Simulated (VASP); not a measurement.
# BaPb3 (Pm-3m) in VASP: notebook, part 2 of 2

VASP 6.6.1.

## Step 4: Relaxation of cell and atoms, PBEsol+D3(BJ)

INCAR

```
SYSTEM = BaPb3
PREC = Accurate ; ENCUT = 600
EDIFF = 1E-6 ; ISMEAR = -1
SIGMA = 0.1 ; LREAL = .FALSE.
LASPH = .TRUE. ; NELM = 80
ALGO = Normal ; ISIF = 3
LWAVE = .FALSE. ; LCHARG = .FALSE.
GGA = PS ; IVDW = 12
IBRION = 2 ; NSW = 80
EDIFFG = -0.01
```

KPOINTS

```
Automatic mesh
0
G
  4 4 4
  0 0 0
```

POSCAR

```
BaPb3
1.0
    5.1237790000      0.0000000000      0.0000000000
    0.0000000000      5.1237790000      0.0000000000
    0.0000000000      0.0000000000      5.1237790000
Ba Pb
1 3
Direct
    0.0000000000      0.0000000000      0.0000000000
    0.0000000000      0.5000000000      0.5000000000
    0.5000000000      0.0000000000      0.5000000000
    0.5000000000      0.5000000000      0.0000000000
```

Potentials or basis: VASP PAW PBE potentials, release 64 (Ba_sv, Pb_d).

Command:

```bash
> cat potpaw_PBE.64/Ba_sv/POTCAR potpaw_PBE.64/Pb_d/POTCAR > POTCAR
> mpirun -np 1 vasp_std > vasp.out
```

OUTCAR:

```text
SYSTEM = BaPb3
   PREC = Accurate
   ENCUT = 600
   EDIFF = 1E-6
   ISMEAR = -1
   LREAL = .FALSE.
   LASPH = .TRUE.
   NELM = 80
   ISIF = 3
   GGA = PS
   IVDW = 12
   IBRION = 2
   NSW = 80
   EDIFFG = -0.01
 IVDW          = 12

 ion  position               nearest neighbor table
   1  0.000  0.000  0.000-   2 3.62   3 3.62   4 3.62   2 3.62   3 3.62   2 3.62   4 3.62   2 3.62
                             3 3.62   4 3.62   3 3.62   4 3.62
   2  0.000  0.500  0.500-   1 3.62   3 3.62   4 3.62   1 3.62   4 3.62   1 3.62   3 3.62   1 3.62
                             3 3.62   4 3.62   4 3.62   3 3.62
   3  0.500  0.000  0.500-   1 3.62   2 3.62   4 3.62   1 3.62   4 3.62   2 3.62   4 3.62   4 3.62
                             1 3.62   2 3.62   1 3.62   2 3.62
   4  0.500  0.500  0.000-   1 3.62   2 3.62   3 3.62   2 3.62   3 3.62   1 3.62   3 3.62   3 3.62
                             1 3.62   2 3.62   2 3.62   1 3.62

  LATTYP: Found a simple cubic cell.
 ALAT       =     5.1237790000

  Lattice vectors:

 A1 = (   5.1237790000,   0.0000000000,   0.0000000000)
 A2 = (   0.0000000000,   5.1237790000,   0.0000000000)
 A3 = (   0.0000000000,   0.0000000000,   5.1237790000)

Analysis of symmetry for initial positions (statically):
=====================================================================
 Subroutine PRICEL returns:
 Original cell was already a primitive cell.

 Routine SETGRP: Setting up the symmetry group for a
 simple cubic supercell.

 Subroutine GETGRP returns: Found 48 space group operations
 (whereof 48 operations were pure point group operations)
 out of a pool of 48 trial point group operations.

The static configuration has the point symmetry O_h .

Analysis of symmetry for dynamics (positions and initial velocities):
=====================================================================
 Subroutine PRICEL returns:
 Original cell was already a primitive cell.

 Routine SETGRP: Setting up the symmetry group for a
 simple cubic supercell.

 Subroutine GETGRP returns: Found 48 space group operations
 (whereof 48 operations were pure point group operations)
 out of a pool of 48 trial point group operations.

The dynamic configuration has the point symmetry O_h .

 Subroutine INISYM returns: Found 48 space group operations
 (whereof 48 operations are pure point group operations),
 and found     1 'primitive' translations

----------------------------------------------------------------------------------------

                                     Primitive cell

  volume of cell :     134.5151

  direct lattice vectors                    reciprocal lattice vectors
     5.123779000  0.000000000  0.000000000     0.195168449  0.000000000  0.000000000
     0.000000000  5.123779000  0.000000000     0.000000000  0.195168449  0.000000000
     0.000000000  0.000000000  5.123779000     0.000000000  0.000000000  0.195168449

  length of vectors
     5.123779000  5.123779000  5.123779000     0.195168449  0.195168449  0.195168449

  position of ions in fractional coordinates (direct lattice)
     0.000000000  0.000000000  0.000000000
     0.000000000  0.500000000  0.500000000
     0.500000000  0.000000000  0.500000000
     0.500000000  0.500000000  0.000000000

  ion indices of the primitive-cell ions
   primitive index   ion index
                 1           1
                 2           2
                 3           3
                 4           4

----------------------------------------------------------------------------------------

 KPOINTS: Automatic mesh

Automatic generation of k-mesh.
 Grid dimensions read from file:
 generate k-points for:    4    4    4

 Generating k-lattice:

  Cartesian coordinates                     Fractional coordinates (reciprocal lattice)
     0.048792112  0.000000000  0.000000000     0.250000000  0.000000000  0.000000000
     0.000000000  0.048792112  0.000000000     0.000000000  0.250000000  0.000000000
     0.000000000  0.000000000  0.048792112     0.000000000  0.000000000  0.250000000

  Length of vectors
     0.048792112  0.048792112  0.048792112

  Shift w.r.t. Gamma in fractional coordinates (k-lattice)
     0.000000000  0.000000000  0.000000000

 Subroutine IBZKPT returns following result:
 ===========================================

 Found     10 irreducible k-points:

 Following reciprocal coordinates:
            Coordinates               Weight
  0.000000  0.000000  0.000000      1.000000
  0.250000  0.000000  0.000000      6.000000
  0.500000  0.000000  0.000000      3.000000
  0.250000  0.250000  0.000000     12.000000
  0.500000  0.250000  0.000000     12.000000
  0.500000  0.500000  0.000000      3.000000
  0.250000  0.250000  0.250000      8.000000
  0.500000  0.250000  0.250000     12.000000
  0.500000  0.500000  0.250000      6.000000
  0.500000  0.500000  0.500000      1.000000
   k-points           NKPTS =     10   k-points in BZ     NKDIM =     10   number of bands    NBANDS=     31
   number of dos      NEDOS =    301   number of ions     NIONS =      4
   total plane-waves  NPLWV =  74088
   dimension x,y,z NGX =    42 NGY =   42 NGZ =   42
   dimension x,y,z NGXF=    84 NGYF=   84 NGZF=   84
   ions per type =               1   3
   NGX,Y,Z   is equivalent  to a cutoff of  13.63, 13.63, 13.63 a.u.
   NGXF,Y,Z  is equivalent  to a cutoff of  27.25, 27.25, 27.25 a.u.
 SYSTEM =  BaPb3
   PREC   = accura    normal or accurate (medium, high low for compatibility)
   ISTART =      0    job   : 0-new  1-cont  2-samecut
   ICHARG =      2    charge: 1-file 2-atom 10-const
   ISPIN  =      1    spin polarized calculation?
   LNONCOLLINEAR =      F non collinear calculations
   LSORBIT =      F    spin-orbit coupling
   LASPH  =      T    aspherical Exc in radial PAW
   ENCUT  =  600.0 eV  44.10 Ry    6.64 a.u.  10.23 10.23 10.23*2*pi/ulx,y,z
   NELM   =     80;   NELMIN=  2; NELMDL= -5     # of ELM steps
   EDIFF  = 0.1E-05   stopping-criterion for ELM
   LREAL  =      F    real-space projection
   EDIFFG = -.1E-01   stopping-criterion for IOM
   NSW    =     80    number of steps for IOM
   IBRION =      2    ionic relax: 0-MD 1-quasi-New 2-CG
   NFREE  =      1    steps in history (QN), initial steepest desc. (CG)
   ISIF   =      3    stress and relaxation
   ISYM   =      2    0-nonsym 1-usesym 2-fastsym
   POTIM  = 0.5000    time-step for ionic-motion
   TEBEG  =    0.0;   TEEND  =   0.0 temperature during run
   PSTRESS=    0.0 pullay stress
   NELECT =      52.0000    total number of electrons
   NUPDOWN=      -1.0000    fix difference up-down
   EMIN   =  10.00;   EMAX   =-10.00  energy-range for DOS
   EFERMI =   0.00;   METHOD = LEGACY
   ISMEAR =    -1;   SIGMA  =   0.10  broadening in eV -4-tet -1-fermi 0-gaus
   EFERMI_NEDOS =   21; number of points for ismear=-14 and -15
   IALGO  =     38    algorithm
   IMIX   =      4    mixing-type and parameters
     AMIX     =   0.40;   BMIX     =  1.00
     AMIX_MAG =   1.60;   BMIX_MAG =  1.00
  volume/ion in A,a.u.               =      33.63       226.94
  Fermi-wavevector in a.u.,A,eV,Ry     =   1.192575  2.253639 19.350671  1.422234
  Thomas-Fermi vector in A             =   2.328610
   LORBIT       =      0    0 simple, 1 ext, 2 COOP (PROOUT), +10 PAW based schemes
   GGA     = PS    functional components
   LHFCALC =     F    Hartree Fock is set to
   AEXX    =    0.0000 exact exchange contribution
   IVDW    =    12    specifies the selected vdW correction
   LEPSILON=     F    determine dielectric tensor
   LRPA    =     F    only Hartree local field effects (RPA)
 conjugate gradient relaxation of ions
 non-spin polarized calculation
  energy-cutoff  :      600.00
  volume of cell :      134.52
 maximum number of plane-waves:      4524
 NGX is ok and might be reduce to    42
   NGX = 21   NGY = 21   NGZ = 21

--------------------------------------- Ionic step        1  -------------------------------------------

 number of electron      51.9999986 magnetization

 Free energy of the ion-electron system (eV)
  ---------------------------------------------------
  ext. energy  EPLUGINS =         0.00000000
  ---------------------------------------------------
  free energy    TOTEN  =       -15.55968520 eV

  energy without entropy =      -15.45279113  energy(sigma->0) =      -15.50623817

 E-fermi :   5.4219     XC(G=0):  -9.8468

 val. band max:        5.3031990402   @ k =   0.5000   0.2500   0.0000
 cond. band min:       5.4794979446   @ k =   0.2500   0.2500   0.0000
 fundamental gap:      0.1762989044
 Fermi energy:         5.4218925082

 k-point     1 :       0.0000    0.0000    0.0000
  band No.  band energies     occupation
      1     -22.2512      2.00000
      2     -11.4346      2.00000
      3     -11.4346      2.00000
      4     -11.4346      2.00000
      5     -11.4148      2.00000
      6     -11.3233      2.00000
[... 410 lines left out ...]
  energy  without entropy=      -17.3101437417  energy(sigma->0) =      -17.35548027

--------------------------------------- Ionic step        3  -------------------------------------------

 number of electron      51.9999987 magnetization

 Free energy of the ion-electron system (eV)
  ---------------------------------------------------
  ext. energy  EPLUGINS =         0.00000000
  ---------------------------------------------------
  free energy    TOTEN  =       -15.53312100 eV

  energy without entropy =      -15.44202148  energy(sigma->0) =      -15.48757124

 E-fermi :   6.4675     XC(G=0): -10.3569

 val. band max:        6.4560163444   @ k =   0.2500   0.2500   0.0000
 cond. band min:       6.5693716332   @ k =   0.5000   0.0000   0.0000
 fundamental gap:      0.1133552887
 Fermi energy:         6.4675280940

 k-point     1 :       0.0000    0.0000    0.0000
  band No.  band energies     occupation
      1     -21.0273      2.00000
      2     -10.5539      2.00000
      3     -10.5539      2.00000
      4     -10.5539      2.00000
      5     -10.5252      2.00000
      6     -10.4112      2.00000
[... 364 lines left out ...]
  FREE ENERGIE OF THE ION-ELECTRON SYSTEM (eV)
  ---------------------------------------------------
  free  energy   TOTEN  =       -17.4008408252 eV

  energy  without entropy=      -17.3097413045  energy(sigma->0) =      -17.35529106

 reached required accuracy - stopping structural energy minimisation
```

Wall time 67 s (1 thread of Intel Xeon 6975P-C (Granite Rapids), shared host); peak memory 0.3 GiB.

Results:

| Quantity | Value |
| --- | --- |
| Free energy | -17.4008 eV |
| Relaxed volume | 30.14 Å³/atom |
| Relaxed cell | a = 4.940 Å, b = 4.940 Å, c = 4.940 Å, α = 90.00°, β = 90.00°, γ = 90.00° |
| Space group after relaxing (to 0.1 Å) | Pm-3m (No. 221) |
| Energy gained by relaxing | 43.3 meV/atom |
| Ionic steps | 3 |
| Pressure after relaxing | 0.0 GPa |
| Band gap on the k mesh | zero (bands 26 and 27 overlap by 1.89 eV) |
| Dispersion energy per atom | -0.467 eV |

Step by step:
| step | energy change (eV) | largest force (eV/Å) | pressure (GPa) | volume (Å³) |
| --- | --- | --- | --- | --- |
| 1 | 0.0000 | 0.0000 | -3.59 | 134.52 |
| 2 | -0.1732 | 0.0000 | 0.07 | 120.38 |
| 3 | -0.1732 | 0.0000 | 0.00 | 120.58 |

Final structure:
```
CELL_PARAMETERS angstrom
4.94029 0.00000 0.00000
0.00000 4.94029 0.00000
0.00000 0.00000 4.94029
ATOMIC_POSITIONS crystal
Ba 0.00000 0.00000 0.00000
Pb 0.00000 0.50000 0.50000
Pb 0.50000 0.00000 0.50000
Pb 0.50000 0.50000 0.00000
```

Levels at points of the mesh, in eV from the Fermi level:
```
           k point  band 23  band 24  band 25  band 26  band 27  band 28  band 29  band 30
(0.00, 0.00, 0.00)    -2.07    -2.07    -2.07     1.80     1.80     1.80     2.47     2.47
(0.50, 0.00, 0.00)    -2.10    -2.10    -1.23     0.10     0.63     0.63     1.05     3.09
(0.50, 0.50, 0.00)    -3.52    -1.09    -0.84    -0.84     0.40     0.91     0.91     3.09
(0.50, 0.50, 0.50)    -4.26    -2.03    -2.03    -2.03     3.68     4.40     4.40     4.70
```

Caveat: the PAW data sets were made with another functional, which shifts forces and pressure a little; spin-orbit coupling is left out, which moves the levels of the heavy elements.

## Step 5: Summary

```csv
level,potentials or basis,gap on the mesh (eV),pressure (GPa),relaxed volume (Å³/atom)
PBEsol,"VASP PAW PBE potentials, release 64 (Ba_sv, Pb_d)",none,0.0,32.09
LDA,"VASP PAW LDA potentials, release 64 (Ba_sv, Pb_d)",none,0.0,30.89
PBEsol+D3(BJ),"VASP PAW PBE potentials, release 64 (Ba_sv, Pb_d)",none,0.0,30.14
```

Alike in all rows: task relaxation of cell and atoms; no spin polarisation; cell relaxed; k mesh 4 × 4 × 4; cutoff (eV) 600; smearing fermi-dirac 0.1 eV.

Caveats: spin-orbit coupling is left out, which moves the levels of the heavy elements; the PAW data sets were made with another functional, which shifts forces and pressure a little (at least some runs).

Absolute energies hang on the potentials; compare differences alone.

The gap in the log of VASP goes by the Fermi energy; the results here count the filled bands.